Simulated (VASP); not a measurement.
# La2Ni2I in VASP: single point with PBEsol

Aim: the single point of La2Ni2I with PBEsol.

Everything below comes from runs of VASP 6.6.1. Logs are shortened: lines on timing, memory, paths and dates and some standing lists are left out, and cuts for length are marked.

### 1 The cell of the first run

The cell holds a disordered packing, 15 atoms: a = 7.386 Å, b = 7.386 Å, c = 7.386 Å, α = 90.00°, β = 90.00°, γ = 90.00°.

### 2 Single point, PBEsol

Contents of INCAR:

```
SYSTEM = La2Ni2I
ALGO     = Normal         ! electronic algorithm
EDIFF    = 1E-6           ! SCF threshold, eV
ENCUT    = 520            ! plane-wave cutoff, eV
GGA      = PS             ! functional
GGA_COMPAT= .FALSE.      
ISIF     = 2              ! what is computed and relaxed
ISMEAR   = 0              ! smearing method
LASPH    = .TRUE.         ! aspherical terms in the spheres
LCHARG   = .FALSE.        ! write CHGCAR
LMAXMIX  = 6              ! l up to which the mixer works
LREAL    = .FALSE.        ! projectors in reciprocal space
LWAVE    = .FALSE.        ! write WAVECAR
NBANDS   = 86             ! bands
NELM     = 200            ! most SCF steps
PREC     = Accurate       ! precision mode
SIGMA    = 0.1            ! smearing width, eV
```

Contents of KPOINTS:

```
k-points
0
G
  1 1 1
  0 0 0
```

Contents of POSCAR:

```
La2Ni2I
1.0
    7.3864062302      0.0000000000      0.0000000000
    0.0000000000      7.3864062302      0.0000000000
    0.0000000000      0.0000000000      7.3864062302
I La Ni
3 6 6
Direct
    0.5958585086      0.0114722908      0.0731599350
    0.0167264020      0.6932644699      0.9734241221
    0.3072564559      0.4152243871      0.3160412421
   -0.0006150488      0.3157309424      0.6006397241
    0.6721242842      0.4497063791      0.0939478521
    0.9790291482      0.8149183530      0.5939453996
    0.5295454756      0.1218581773      0.6135059268
    0.5322042787      0.6067206244      0.6489438640
    0.1283162570      0.0746823263      0.0971882642
    0.7892497134      0.1163475137      0.8371085758
    0.5462544131      0.7503991559      0.3686776648
    0.2765811866      0.0311784910      0.4016131672
    0.9107648280      0.5933606768      0.3016526482
    0.4152896421      0.2081451997      0.8780238722
    0.2299475478      0.7049061259      0.4050546242
```

Potentials or basis: VASP PAW PBE potentials, release 64 (I, La, Ni).

Command:

```
> cat potpaw_PBE.64/I/POTCAR potpaw_PBE.64/La/POTCAR potpaw_PBE.64/Ni/POTCAR > POTCAR
> mpirun -np 1 vasp_gam > vasp.out
```

OUTCAR:

```text
SYSTEM = La2Ni2I
   EDIFF = 1E-6
   ENCUT = 520
   GGA = PS
   ISIF = 2
   ISMEAR = 0
   LASPH = .TRUE.
   LREAL = .FALSE.
   NELM = 200
   PREC = Accurate

 ion  position               nearest neighbor table
   1  0.596  0.011  0.073-  10 2.38  14 2.44  11 2.94   5 3.29   9 3.49   7 3.53
   2  0.017  0.693  0.973-  13 2.65   6 2.96   9 3.07   5 3.24
   3  0.307  0.415  0.316-  15 2.31  12 2.92  11 3.07   5 3.17   4 3.18  13 3.21   9 3.27   8 3.29
                             7 3.50
   4  0.999  0.316  0.601-  10 2.76  13 3.08   3 3.18  12 3.28
   5  0.672  0.450  0.094-  13 2.57  14 3.05  11 3.15   3 3.17  10 3.23   2 3.24   1 3.29   8 3.64

   6  0.979  0.815  0.594-  15 2.46  13 2.76   2 2.96  12 3.07  10 3.19   8 3.66
   7  0.530  0.122  0.614-  14 2.22  12 2.53  10 2.53  11 3.29   3 3.50   1 3.53   8 3.59
   8  0.532  0.607  0.649-  11 2.33  15 2.96   3 3.29   7 3.59   5 3.64   6 3.66
   9  0.128  0.075  0.097-  12 2.52  14 2.84   2 3.07  10 3.17   3 3.27   1 3.49
  10  0.789  0.116  0.837-   1 2.38   7 2.53   4 2.76  14 2.86   9 3.17   6 3.19   5 3.23
  11  0.546  0.750  0.369-   8 2.33  15 2.38  12 2.89   1 2.94  13 2.97   3 3.07   5 3.15   7 3.29

  12  0.277  0.031  0.402-  15 2.43   9 2.52   7 2.53  11 2.89   3 2.92   6 3.07   4 3.28
  13  0.911  0.593  0.302-   5 2.57  15 2.61   2 2.65   6 2.76  11 2.97   4 3.08   3 3.21
  14  0.415  0.208  0.878-   7 2.22   1 2.44   9 2.84  10 2.86   5 3.05
  15  0.230  0.705  0.405-   3 2.31  11 2.38  12 2.43   6 2.46  13 2.61   8 2.96

  LATTYP: Found a simple cubic cell.
 ALAT       =     7.3864062302

  Lattice vectors:

 A1 = (   7.3864062302,   0.0000000000,   0.0000000000)
 A2 = (   0.0000000000,   7.3864062302,   0.0000000000)
 A3 = (   0.0000000000,   0.0000000000,   7.3864062302)

Analysis of symmetry for initial positions (statically):
=====================================================================
 Subroutine PRICEL returns:
 Original cell was already a primitive cell.

 Routine SETGRP: Setting up the symmetry group for a
 simple cubic supercell.

 Subroutine GETGRP returns: Found  1 space group operations
 (whereof  1 operations were pure point group operations)
 out of a pool of 48 trial point group operations.

The static configuration has the point symmetry C_1 .

Analysis of symmetry for dynamics (positions and initial velocities):
=====================================================================
 Subroutine PRICEL returns:
 Original cell was already a primitive cell.

 Routine SETGRP: Setting up the symmetry group for a
 simple cubic supercell.

 Subroutine GETGRP returns: Found  1 space group operations
 (whereof  1 operations were pure point group operations)
 out of a pool of 48 trial point group operations.

The dynamic configuration has the point symmetry C_1 .

 Subroutine INISYM returns: Found  1 space group operations
 (whereof  1 operations are pure point group operations),
 and found     1 'primitive' translations

----------------------------------------------------------------------------------------

                                     Primitive cell

  volume of cell :     402.9949

  direct lattice vectors                    reciprocal lattice vectors
     7.386406230  0.000000000  0.000000000     0.135383835  0.000000000  0.000000000
     0.000000000  7.386406230  0.000000000     0.000000000  0.135383835  0.000000000
     0.000000000  0.000000000  7.386406230     0.000000000  0.000000000  0.135383835

  length of vectors
     7.386406230  7.386406230  7.386406230     0.135383835  0.135383835  0.135383835

  position of ions in fractional coordinates (direct lattice)
     0.595858509  0.011472291  0.073159935
     0.016726402  0.693264470  0.973424122
     0.307256456  0.415224387  0.316041242
     0.999384951  0.315730942  0.600639724
     0.672124284  0.449706379  0.093947852
     0.979029148  0.814918353  0.593945400
     0.529545476  0.121858177  0.613505927
     0.532204279  0.606720624  0.648943864
     0.128316257  0.074682326  0.097188264
     0.789249713  0.116347514  0.837108576
     0.546254413  0.750399156  0.368677665
     0.276581187  0.031178491  0.401613167
     0.910764828  0.593360677  0.301652648
     0.415289642  0.208145200  0.878023872
     0.229947548  0.704906126  0.405054624

  ion indices of the primitive-cell ions
   primitive index   ion index
                 1           1
                 2           2
                 3           3
                 4           4
                 5           5
                 6           6
                 7           7
                 8           8
                 9           9
                10          10
                11          11
                12          12
                13          13
                14          14
                15          15

----------------------------------------------------------------------------------------

 KPOINTS: k-points

Automatic generation of k-mesh.
 Grid dimensions read from file:
 generate k-points for:    1    1    1

 Generating k-lattice:

  Cartesian coordinates                     Fractional coordinates (reciprocal lattice)
     0.135383835  0.000000000  0.000000000     1.000000000  0.000000000  0.000000000
     0.000000000  0.135383835  0.000000000     0.000000000  1.000000000  0.000000000
     0.000000000  0.000000000  0.135383835     0.000000000  0.000000000  1.000000000

  Length of vectors
     0.135383835  0.135383835  0.135383835

  Shift w.r.t. Gamma in fractional coordinates (k-lattice)
     0.000000000  0.000000000  0.000000000

 Subroutine IBZKPT returns following result:
 ===========================================

 Found      1 irreducible k-points:

 Following reciprocal coordinates:
            Coordinates               Weight
  0.000000  0.000000  0.000000      1.000000
   k-points           NKPTS =      1   k-points in BZ     NKDIM =      1   number of bands    NBANDS=     86
   number of dos      NEDOS =    301   number of ions     NIONS =     15
   total plane-waves  NPLWV = 175616
   dimension x,y,z NGX =    56 NGY =   56 NGZ =   56
   dimension x,y,z NGXF=   112 NGYF=  112 NGZF=  112
   ions per type =               3   6   6
   NGX,Y,Z   is equivalent  to a cutoff of  12.60, 12.60, 12.60 a.u.
   NGXF,Y,Z  is equivalent  to a cutoff of  25.21, 25.21, 25.21 a.u.
 SYSTEM =  La2Ni2I
   PREC   = accura    normal or accurate (medium, high low for compatibility)
   ISTART =      0    job   : 0-new  1-cont  2-samecut
   ICHARG =      2    charge: 1-file 2-atom 10-const
   ISPIN  =      1    spin polarized calculation?
   LNONCOLLINEAR =      F non collinear calculations
   LSORBIT =      F    spin-orbit coupling
   LASPH  =      T    aspherical Exc in radial PAW
   ENCUT  =  520.0 eV  38.22 Ry    6.18 a.u.  13.73 13.73 13.73*2*pi/ulx,y,z
   NELM   =    200;   NELMIN=  2; NELMDL= -5     # of ELM steps
   EDIFF  = 0.1E-05   stopping-criterion for ELM
   LREAL  =      F    real-space projection
   EDIFFG = 0.1E-04   stopping-criterion for IOM
   NSW    =      0    number of steps for IOM
   IBRION =     -1    ionic relax: 0-MD 1-quasi-New 2-CG
   NFREE  =      0    steps in history (QN), initial steepest desc. (CG)
   ISIF   =      2    stress and relaxation
   ISYM   =      2    0-nonsym 1-usesym 2-fastsym
   POTIM  = 0.5000    time-step for ionic-motion
   TEBEG  =    0.0;   TEEND  =   0.0 temperature during run
   PSTRESS=    0.0 pullay stress
   NELECT =     147.0000    total number of electrons
   NUPDOWN=      -1.0000    fix difference up-down
   EMIN   =  10.00;   EMAX   =-10.00  energy-range for DOS
   EFERMI =   0.00;   METHOD = LEGACY
   ISMEAR =     0;   SIGMA  =   0.10  broadening in eV -4-tet -1-fermi 0-gaus
   EFERMI_NEDOS =   21; number of points for ismear=-14 and -15
   IALGO  =     38    algorithm
   IMIX   =      4    mixing-type and parameters
     AMIX     =   0.40;   BMIX     =  1.00
     AMIX_MAG =   1.60;   BMIX_MAG =  1.00
  volume/ion in A,a.u.               =      26.87       181.30
  Fermi-wavevector in a.u.,A,eV,Ry     =   1.169717  2.210444 18.616002  1.368238
  Thomas-Fermi vector in A             =   2.306186
   LORBIT       =      0    0 simple, 1 ext, 2 COOP (PROOUT), +10 PAW based schemes
   GGA     = PS    functional components
   LHFCALC =     F    Hartree Fock is set to
   AEXX    =    0.0000 exact exchange contribution
   IVDW    =     0    specifies the selected vdW correction
   LEPSILON=     F    determine dielectric tensor
   LRPA    =     F    only Hartree local field effects (RPA)
 non-spin polarized calculation
 Gauss-broadening in eV      SIGMA  =   0.10
  energy-cutoff  :      520.00
  volume of cell :      402.99
 maximum number of plane-waves:      5414
 NGX is ok and might be reduce to    54
   NGX = 27   NGY = 27   NGZ = 27

 number of electron     147.0000001 magnetization

 Free energy of the ion-electron system (eV)
  ---------------------------------------------------
  ext. energy  EPLUGINS =         0.00000000
  ---------------------------------------------------
  free energy    TOTEN  =       -75.85619742 eV

  energy without entropy =      -75.79001140  energy(sigma->0) =      -75.82310441

 E-fermi :   7.4302     XC(G=0):  -9.9267

 val. band max:        7.4248526506   @ k =   0.0000   0.0000   0.0000
 cond. band min:       7.7310568886   @ k =   0.0000   0.0000   0.0000
 fundamental gap:      0.3062042380
 Fermi energy:         7.4301901382

 k-point     1 :       0.0000    0.0000    0.0000
  band No.  band energies     occupation
      1     -25.4312      2.00000
      2     -25.3941      2.00000
      3     -25.3551      2.00000
      4     -25.3260      2.00000
      5     -24.9843      2.00000
      6     -24.6887      2.00000
[... 77 lines left out ...]
     84       8.9212      0.00000
     85       8.9500      0.00000
 [bands above 85 left out]

------------------------ aborting loop because EDIFF is reached ----------------------------------------

  FORCE on cell =-STRESS in cart. coord.  units (eV):
  Direction    XX          YY          ZZ          XY          YZ          ZX
  --------------------------------------------------------------------------------------
  -------------------------------------------------------------------------------------
  Total        1.5664909     -4.1164372      6.1355737      3.1175214     -0.5794987      0.7073982
  in kB        6.2278606    -16.3656218     24.3930550     12.3942558     -2.3038993      2.8123863
  external PRESSURE =       4.7517646 kB  Pullay stress =       0.0000000 kB

 VOLUME and BASIS-vectors are now :
 -----------------------------------------------------------------------------
  energy-cutoff  :      520.00
  volume of cell :      402.99
      direct lattice vectors                 reciprocal lattice vectors
     7.386406230  0.000000000  0.000000000     0.135383835  0.000000000  0.000000000
     0.000000000  7.386406230  0.000000000     0.000000000  0.135383835  0.000000000
     0.000000000  0.000000000  7.386406230     0.000000000  0.000000000  0.135383835

 POSITION                                       TOTAL-FORCE (eV/Angst)
 -----------------------------------------------------------------------------------
      4.40125      0.08474      0.54039        -0.378626     -0.823503      1.763967
      0.12355      5.12073      7.19011         0.332041     -0.897133      0.795099
      2.26952      3.06702      2.33441         0.049157     -2.233566     -0.125484
      7.38186      2.33212      4.43657         0.307864     -0.425032      0.265671
      4.96458      3.32171      0.69394         0.141472     -0.251481     -0.106890
      7.23151      6.01932      4.38712        -0.665136      1.123632     -0.749111
      3.91144      0.90009      4.53160         0.675191     -0.505545     -2.098355
      3.93108      4.48149      4.79336        -0.307021     -0.319290     -0.480467
      0.94780      0.55163      0.71787         0.182745      0.754538     -0.686269
      5.82972      0.85939      6.18322         1.144413      0.705764     -0.139279
      4.03486      5.54275      2.72320         0.621010      0.654907     -0.350693
      2.04294      0.23030      2.96648        -0.983798     -1.097759      0.174539
      6.72728      4.38280      2.22813        -0.496177      0.450816      0.275702
      3.06750      1.53744      6.48544        -0.748978      1.419701      1.164202
      1.69849      5.20672      2.99190         0.125842      1.443954      0.297367
 -----------------------------------------------------------------------------------
    total drift:                               -0.001206      0.001377     -0.001889

  FREE ENERGIE OF THE ION-ELECTRON SYSTEM (eV)
  ---------------------------------------------------
  free  energy   TOTEN  =       -75.8561974216 eV

  energy  without entropy=      -75.7900114009  energy(sigma->0) =      -75.82310441
```

Run time: 2.8 min. Hardware: 1 thread of Intel Xeon 8481C, shared host; peak memory 0.43 GiB.

Results:

* Free energy: -75.8562 eV
* Pressure: 0.5 GPa
* Largest force: 2.262 eV/Å
* Band gap on the k mesh: zero (an odd number of electrons rules out a gap without spin polarisation)

Forces on the atoms (eV/Å):
```
I   -0.379 -0.824  1.764
I    0.332 -0.897  0.795
I    0.049 -2.234 -0.125
La   0.308 -0.425  0.266
La   0.141 -0.251 -0.107
La  -0.665  1.124 -0.749
La   0.675 -0.506 -2.098
La  -0.307 -0.319 -0.480
La   0.183  0.755 -0.686
Ni   1.144  0.706 -0.139
Ni   0.621  0.655 -0.351
Ni  -0.984 -1.098  0.175
Ni  -0.496  0.451  0.276
Ni  -0.749  1.420  1.164
Ni   0.126  1.444  0.297
```

Stress tensor (GPa, compression positive):
```
 0.62  1.24  0.28
 1.24 -1.64 -0.23
 0.28 -0.23  2.44
```

Caveat: the k points lie up to 0.85 Å⁻¹ apart, too coarse for converged energies and pressures of a metal; the PAW data sets were made with another functional, which shifts forces and pressure a little; spin-orbit coupling is left out, which moves the levels of the heavy elements; the run has no spin polarisation.

The gap in the log of VASP goes by the Fermi energy; the results here count the filled bands.